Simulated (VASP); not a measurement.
# HfRu3 (P6_3/mmc) in VASP: a series of runs

One crystal, HfRu3, is run at these levels: PBE; tasks: single point.

Program: VASP 6.6.1. These are calculated values, not measurements. Logs are shortened: lines on timing, memory, paths and dates and some standing lists are left out, and cuts for length are marked.

**1. The cell of the first run**

It takes space group P6_3/mmc (No. 194, hexagonal). Conventional cell: a = 5.665 Å, b = 5.665 Å, c = 4.459 Å, α = 90.00°, β = 90.00°, γ = 120.00°. Around Hf (site symmetry -6m2) lie 12 Ru at 2.78 to 2.83 Å. Ru (site symmetry mm2) is surrounded by 8 Ru at 2.75 to 2.87 Å and 4 Hf at 2.78 to 2.83 Å.

The cell comes from a database or a generator and needn't be the stable form of this composition.

**2. Single point, PBE (the database's cell and atoms)**

File INCAR:

```
ALGO = Normal
EDIFF = 1E-7
ENCUT = 520
GGA = PE
ISIF = 2
ISMEAR = 0
LASPH = True
LCHARG = False
LREAL = False
LWAVE = False
NBANDS = 62
NELM = 100
PREC = Accurate
SIGMA = 0.1
```

File KPOINTS:

```
k-points
0
Gamma
  6 6 8
```

File POSCAR:

```
HfRu3
1.0
    5.6645123066      0.0000000000      0.0000000000
   -2.8322561533      4.9056115575      0.0000000000
    0.0000000000      0.0000000000      4.4592820000
Hf Ru
2 6
Direct
    0.6666666700      0.3333333300      0.2500000000
    0.3333333300      0.6666666700      0.7500000000
    0.3291900000      0.1645950000      0.7500000000
    0.8354050000      0.1645950000      0.7500000000
    0.8354050000      0.6708100000      0.7500000000
    0.6708100000      0.8354050000      0.2500000000
    0.1645950000      0.8354050000      0.2500000000
    0.1645950000      0.3291900000      0.2500000000
```

Potentials or basis: VASP PAW PBE potentials, release 64 (Hf_pv, Ru_pv).

The run is started by

```bash
> cat potpaw_PBE.64/Hf_pv/POTCAR potpaw_PBE.64/Ru_pv/POTCAR > POTCAR
> mpirun -np 1 vasp_std > vasp.out
```

OUTCAR:

```text
EDIFF = 1E-7
   ENCUT = 520
   GGA = PE
   ISIF = 2
   ISMEAR = 0
   LASPH = True
   LREAL = False
   NELM = 100
   PREC = Accurate

 ion  position               nearest neighbor table
   1  0.667  0.333  0.250-   4 2.78   4 2.78   5 2.78   5 2.78   3 2.78   3 2.78   6 2.83   8 2.83
                             7 2.83   7 2.83   6 2.83   8 2.83
   2  0.333  0.667  0.750-   7 2.78   7 2.78   8 2.78   8 2.78   6 2.78   6 2.78   3 2.83   5 2.83
                             4 2.83   4 2.83   3 2.83   5 2.83
   3  0.329  0.165  0.750-   7 2.75   7 2.75   8 2.75   8 2.75   1 2.78   1 2.78   5 2.80   4 2.80
                             2 2.83   2 2.83   5 2.87   4 2.87
   4  0.835  0.165  0.750-   6 2.75   6 2.75   8 2.75   8 2.75   1 2.78   1 2.78   5 2.80   3 2.80
                             2 2.83   2 2.83   5 2.87   3 2.87
   5  0.835  0.671  0.750-   6 2.75   7 2.75   6 2.75   7 2.75   1 2.78   1 2.78   4 2.80   3 2.80
                             2 2.83   2 2.83   4 2.87   3 2.87
   6  0.671  0.835  0.250-   4 2.75   4 2.75   5 2.75   5 2.75   2 2.78   2 2.78   8 2.80   7 2.80
                             1 2.83   1 2.83   8 2.87   7 2.87
   7  0.165  0.835  0.250-   3 2.75   3 2.75   5 2.75   5 2.75   2 2.78   2 2.78   8 2.80   6 2.80
                             1 2.83   1 2.83   8 2.87   6 2.87
   8  0.165  0.329  0.250-   3 2.75   4 2.75   3 2.75   4 2.75   2 2.78   2 2.78   7 2.80   6 2.80
                             1 2.83   1 2.83   7 2.87   6 2.87

  LATTYP: Found a hexagonal cell.
 ALAT       =     5.6645123066
 C/A-ratio  =     0.7872314082

  Lattice vectors:

 A1 = (   5.6645123066,   0.0000000000,   0.0000000000)
 A2 = (  -2.8322561533,   4.9056115575,   0.0000000000)
 A3 = (   0.0000000000,   0.0000000000,   4.4592820000)

Analysis of symmetry for initial positions (statically):
=====================================================================
 Subroutine PRICEL returns:
 Original cell was already a primitive cell.

 Routine SETGRP: Setting up the symmetry group for a
 hexagonal supercell.

 Subroutine GETGRP returns: Found 24 space group operations
 (whereof 12 operations were pure point group operations)
 out of a pool of 24 trial point group operations.

The static configuration has the point symmetry D_3d.
 The point group associated with its full space group is D_6h.

Analysis of symmetry for dynamics (positions and initial velocities):
=====================================================================
 Subroutine PRICEL returns:
 Original cell was already a primitive cell.

 Routine SETGRP: Setting up the symmetry group for a
 hexagonal supercell.

[... 126 lines left out ...]
   TEBEG  =    0.0;   TEEND  =   0.0 temperature during run
   PSTRESS=    0.0 pullay stress
   NELECT =     104.0000    total number of electrons
   NUPDOWN=      -1.0000    fix difference up-down
   EMIN   =  10.00;   EMAX   =-10.00  energy-range for DOS
   EFERMI =   0.00;   METHOD = LEGACY
   ISMEAR =     0;   SIGMA  =   0.10  broadening in eV -4-tet -1-fermi 0-gaus
   EFERMI_NEDOS =   21; number of points for ismear=-14 and -15
   IALGO  =     38    algorithm
   IMIX   =      4    mixing-type and parameters
     AMIX     =   0.40;   BMIX     =  1.00
     AMIX_MAG =   1.60;   BMIX_MAG =  1.00
  volume/ion in A,a.u.               =      15.49       104.53
  Fermi-wavevector in a.u.,A,eV,Ry     =   1.544231  2.918174 32.445145  2.384651
  Thomas-Fermi vector in A             =   2.649782
   LORBIT       =      0    0 simple, 1 ext, 2 COOP (PROOUT), +10 PAW based schemes
   GGA     = PE    functional components
   LHFCALC =     F    Hartree Fock is set to
   AEXX    =    0.0000 exact exchange contribution
   IVDW    =     0    specifies the selected vdW correction
   LEPSILON=     F    determine dielectric tensor
   LRPA    =     F    only Hartree local field effects (RPA)
 non-spin polarized calculation
 Gauss-broadening in eV      SIGMA  =   0.10
  energy-cutoff  :      520.00
  volume of cell :      123.91
 maximum number of plane-waves:      3358
   NGX = 21   NGY = 21   NGZ = 17

 number of electron     103.9999985 magnetization

 Free energy of the ion-electron system (eV)
  ---------------------------------------------------
  ext. energy  EPLUGINS =         0.00000000
  ---------------------------------------------------
  free energy    TOTEN  =       -76.75818810 eV

  energy without entropy =      -76.69776849  energy(sigma->0) =      -76.72797830

 E-fermi :   9.6854     XC(G=0): -13.2388

 val. band max:        9.6810914037   @ k =   0.1667   0.1667   0.1250
 cond. band min:       9.6967180817   @ k =   0.3333   0.3333   0.0000
 fundamental gap:      0.0156266780
 Fermi energy:         9.6853850832

 k-point     1 :       0.0000    0.0000    0.0000
  band No.  band energies     occupation
      1     -32.9496      2.00000
      2     -32.8969      2.00000
      3     -32.7673      2.00000
      4     -32.7548      2.00000
      5     -32.7548      2.00000
      6     -32.7107      2.00000
[... 1549 lines left out ...]
     61      12.6850      0.00000
     62      12.8972      0.00000

 [... further k-points ...]

------------------------ aborting loop because EDIFF is reached ----------------------------------------

  FORCE on cell =-STRESS in cart. coord.  units (eV):
  Direction    XX          YY          ZZ          XY          YZ          ZX
  --------------------------------------------------------------------------------------
  -------------------------------------------------------------------------------------
  Total       -1.0594665     -1.0594665     -1.4727302      0.0000000      0.0000000      0.0000000
  in kB      -13.6986314    -13.6986314    -19.0420257      0.0000000      0.0000000      0.0000000
  external PRESSURE =     -15.4797628 kB  Pullay stress =       0.0000000 kB

 VOLUME and BASIS-vectors are now :
 -----------------------------------------------------------------------------
  energy-cutoff  :      520.00
  volume of cell :      123.91
      direct lattice vectors                 reciprocal lattice vectors
     5.664512307  0.000000000  0.000000000     0.176537705  0.101924091  0.000000000
    -2.832256153  4.905611558  0.000000000     0.000000000  0.203848182  0.000000000
     0.000000000  0.000000000  4.459282000     0.000000000  0.000000000  0.224251348

 POSITION                                       TOTAL-FORCE (eV/Angst)
 -----------------------------------------------------------------------------------
      2.83226      1.63520      1.11482        -0.000000     -0.000000      0.000000
     -0.00000      3.27041      3.34446         0.000000      0.000000      0.000000
      1.39853      0.80744      3.34446        -0.035087     -0.020257      0.000000
      4.26599      0.80744      3.34446         0.035087     -0.020257      0.000000
      2.83226      3.29073      3.34446         0.000000      0.040515     -0.000000
      1.43373      4.09817      1.11482         0.035087      0.020257      0.000000
     -1.43373      4.09817      1.11482        -0.035087      0.020257     -0.000000
      0.00000      1.61488      1.11482        -0.000000     -0.040515     -0.000000
 -----------------------------------------------------------------------------------
    total drift:                               -0.000031      0.000018      0.000000

  FREE ENERGIE OF THE ION-ELECTRON SYSTEM (eV)
  ---------------------------------------------------
  free  energy   TOTEN  =       -76.7581881033 eV

  energy  without entropy=      -76.6977684946  energy(sigma->0) =      -76.72797830
```

OSZICAR:

```text
N       E                     dE             d eps       ncg     rms          rms(c)
DAV:   1     0.117634727737E+04    0.11763E+04   -0.62096E+04  4404   0.180E+03
DAV:   2    -0.263174069045E+02   -0.12027E+04   -0.11749E+04  4552   0.554E+02
DAV:   3    -0.793703252712E+02   -0.53053E+02   -0.50588E+02  5550   0.105E+02
DAV:   4    -0.808102812263E+02   -0.14400E+01   -0.14282E+01  5048   0.147E+01
DAV:   5    -0.808493349152E+02   -0.39054E-01   -0.39026E-01  5224   0.227E+00    0.952E+01
DAV:   6    -0.775826487033E+02    0.32667E+01   -0.19562E+01  5258   0.203E+01    0.406E+01
DAV:   7    -0.773258617548E+02    0.25679E+00   -0.97258E+00  5230   0.967E+00    0.275E+01
DAV:   8    -0.767662198089E+02    0.55964E+00   -0.42215E+00  5312   0.810E+00    0.531E+00
DAV:   9    -0.767601992633E+02    0.60205E-02   -0.16011E-01  4852   0.195E+00    0.301E+00
DAV:  10    -0.767582187136E+02    0.19805E-02   -0.11454E-02  5356   0.346E-01    0.203E-01
DAV:  11    -0.767582514531E+02   -0.32740E-04   -0.71920E-04  5250   0.911E-02    0.516E-01
DAV:  12    -0.767581868953E+02    0.64558E-04   -0.14361E-04  5132   0.424E-02    0.208E-02
DAV:  13    -0.767581883111E+02   -0.14158E-05   -0.79358E-06  5138   0.107E-02    0.369E-02
DAV:  14    -0.767581874658E+02    0.84532E-06   -0.35986E-07  4094   0.258E-03    0.204E-03
DAV:  15    -0.767581881189E+02   -0.65317E-06   -0.14415E-07  3080   0.167E-03    0.271E-03
DAV:  16    -0.767581881033E+02    0.15631E-07   -0.32510E-08  2680   0.773E-04
   1 F= -.76758188E+02 E0= -.76727978E+02  d E =-.604196E-01
```

stdout:

```text
POSCAR found type information on POSCAR HfRu
 POSCAR found :  2 types and       8 ions
 scaLAPACK will be used
 LDA part: xc-table for (Slater+PW92), standard interpolation
 POSCAR, INCAR and KPOINTS ok, starting setup
 FFT: planning ... GRIDC
 FFT: planning ... GRID_SOFT
 FFT: planning ... GRID
 WAVECAR not read
 entering main loop
```

It took 7.1 min on 1 thread of AMD EPYC 7R43 (Zen 3), shared host; peak memory 0.34 GiB.

Results:

| Property | Result |
| --- | --- |
| Free energy | -76.7582 eV |
| Pressure | -1.5 GPa |
| Largest force | 0.041 eV/Å |
| Band gap on the k mesh | none (metal or under the smearing width) |

Forces in eV/Å, atoms in the order of the input:
```
Hf   0.000  0.000  0.000
Hf   0.000  0.000  0.000
Ru  -0.035 -0.020  0.000
Ru   0.035 -0.020  0.000
Ru   0.000  0.041  0.000
Ru   0.035  0.020  0.000
Ru  -0.035  0.020  0.000
Ru   0.000 -0.041  0.000
```

Stress tensor (GPa, compression positive):
```
-1.37  0.00  0.00
 0.00 -1.37  0.00
 0.00  0.00 -1.90
```

The run has no spin-orbit coupling, so splittings on Hf are missing.

**3. Single point, PBE (strained and moved within a subgroup)**

File INCAR:

```
SYSTEM = HfRu3
  PREC = Accurate
  ENCUT = 520
  EDIFF = 1E-6
  ISMEAR = 0
  SIGMA = 0.1
  LREAL = .False.
  LASPH = .True.
  NELM = 100
  ALGO = Normal
  ISIF = 2
  LWAVE = .False.
  LCHARG = .False.
  GGA = PE
  NBANDS = 62
```

File KPOINTS:

```
Automatic mesh
0
Gamma
  6 6 8
  0 0 0
```

File POSCAR:

```
HfRu3
1.0
    5.3618574140      0.0000000000      0.0000000000
   -2.6809287070      4.6435047320      0.0000000000
    0.0000000000      0.0000000000      4.6223579427
Hf Ru
2 6
Direct
    0.6666666667      0.3333333333      0.2500000000
    0.3333333333      0.6666666667      0.7500000000
    0.3339121489      0.1624091353      0.7500000000
    0.8375908647      0.1715030136      0.7500000000
    0.8284969864      0.6660878511      0.7500000000
    0.6660878511      0.8284969864      0.2500000000
    0.1715030136      0.8375908647      0.2500000000
    0.1624091353      0.3339121489      0.2500000000
```

Potentials or basis: VASP PAW PBE potentials, release 64 (Hf_pv, Ru_pv).

The run is started by

```bash
> cat potpaw_PBE.64/Hf_pv/POTCAR potpaw_PBE.64/Ru_pv/POTCAR > POTCAR
> mpirun -np 1 vasp_std > vasp.out
```

It took 5.5 min on 1 thread of AMD EPYC 7R43 (Zen 3), shared host; peak memory 0.3 GiB.

It converged, with:

- Free energy: -75.7731 eV
- Pressure: 19.8 GPa
- Largest force: 0.519 eV/Å
- Band gap on the k mesh: none (metal or under the smearing width)

Forces in eV/Å, atoms in the order of the input:
```
Hf   0.000  0.000  0.000
Hf   0.000  0.000  0.000
Ru  -0.518 -0.018  0.000
Ru   0.275 -0.440  0.000
Ru   0.244  0.458  0.000
Ru   0.275  0.440  0.000
Ru  -0.518  0.018  0.000
Ru   0.244 -0.458  0.000
```

Stress tensor (GPa, compression positive):
```
27.77  0.00  0.00
 0.00 27.77  0.00
 0.00  0.00  3.88
```

Levels at points of the mesh, in eV from the Fermi level:
| k point | band 49 | band 50 | band 51 | band 52 | band 53 | band 54 | band 55 | band 56 |
| --- | --- | --- | --- | --- | --- | --- | --- | --- |
| (0.00, 0.00, 0.00) | -0.60 | -0.60 | -0.04 | 0.12 | 0.12 | 0.39 | 0.98 | 1.73 |
| (0.50, 0.00, 0.00) | -0.84 | -0.77 | -0.57 | -0.37 | -0.22 | -0.09 | 0.05 | 0.51 |
| (0.00, 0.00, 0.50) | 0.14 | 0.14 | 0.86 | 0.86 | 0.86 | 0.86 | 2.25 | 2.25 |
| (0.50, 0.00, 0.50) | -0.85 | -0.85 | -0.54 | -0.54 | 0.24 | 0.24 | 0.47 | 0.47 |

Caveat: so large a pressure means that the cell lies far from this level's equilibrium, or that cutoff or potentials fall short. Spin-orbit coupling is left out, which matters for the levels of Hf.
